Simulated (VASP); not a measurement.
Set up this calculation in VASP 6.6.1, as the native input.

```yaml
Task: single point
Functional: PBE
Potentials_or_basis: VASP PAW PBE potentials, release 64 (Sm, As, Co, O)
Cutoff: 520 eV
k_mesh: 7 × 7 × 4
Occupations: fermi-dirac, width 0.05 eV
Spin: collinear spin, ferromagnetic start
Starting_moments: "[5.0, 5.0, 0.0, 0.0, 2.0, 2.0, 0.0, 0.0] μB"
Further_INCAR_settings: ALGO = Normal; EDIFF = 1e-07; NBANDS = 50
```

The structure of SmCoAsO lies in POSCAR:

```
SmCoAsO
1.0
    4.0178960000      0.0000000000      0.0000000000
    0.0000000000      4.0178960000      0.0000000000
    0.0000000000      0.0000000000      7.9859170000
Sm As Co O
2 2 2 2
Direct
    0.5000000000      0.0000000000      0.1428530000
    0.0000000000      0.5000000000      0.8571470000
    0.5000000000      0.0000000000      0.6398150000
    0.0000000000      0.5000000000      0.3601850000
    0.5000000000      0.5000000000      0.5000000000
    0.0000000000      0.0000000000      0.5000000000
    0.5000000000      0.5000000000      0.0000000000
    0.0000000000      0.0000000000      0.0000000000
```

The cell is a database's computed one.

One way to write it, as run:

INCAR

```
SYSTEM = SmCoAsO
PREC = Accurate
ENCUT = 520
EDIFF = 1E-7
ISMEAR = -1
SIGMA = 0.05
LREAL = .False.
LASPH = .True.
NELM = 150
ALGO = Normal
ISIF = 2
LWAVE = .False.
LCHARG = .False.
ISPIN = 2
MAGMOM = 5 5 0 0 2 2 0 0
LORBIT = 11
LMAXMIX = 6
GGA = PE
NBANDS = 50
```

KPOINTS

```
Automatic mesh
0
Gamma
  7 7 4
  0 0 0
```

Potentials or basis: VASP PAW PBE potentials, release 64 (Sm, As, Co, O).

Run with:

```console
$ cat potpaw_PBE.64/Sm/POTCAR potpaw_PBE.64/As/POTCAR potpaw_PBE.64/Co/POTCAR potpaw_PBE.64/O/POTCAR > POTCAR
$ mpirun -np 1 vasp_std > vasp.out
```

It gave:

```json
{
  "Pressure": "1.9 GPa",
  "Largest force": "0.635 eV/Å",
  "Band gap on the k mesh": "none (metal or under the smearing width)",
  "Net moment": "9.75 μB per cell",
  "Site moments": "Sm +5.14; As -0.01; Co -0.43; O -0.10 μB",
  "Valence electrons inside the program's atomic spheres": "Sm 13.57; As 2.86; Co 8.39; O 5.02"
}
```

Caveat: the magnetic or orbital state may not be the lowest; spin-orbit coupling is left out, which moves the levels of the heavy elements; without U or exact exchange the f levels are misplaced, which can close gaps and shift moments and volumes.

Run time: 54 min on 1 thread of Intel(R) Xeon(R) Platinum 8488C (Sapphire Rapids), with other jobs on the host, peak memory 0.51 GiB.
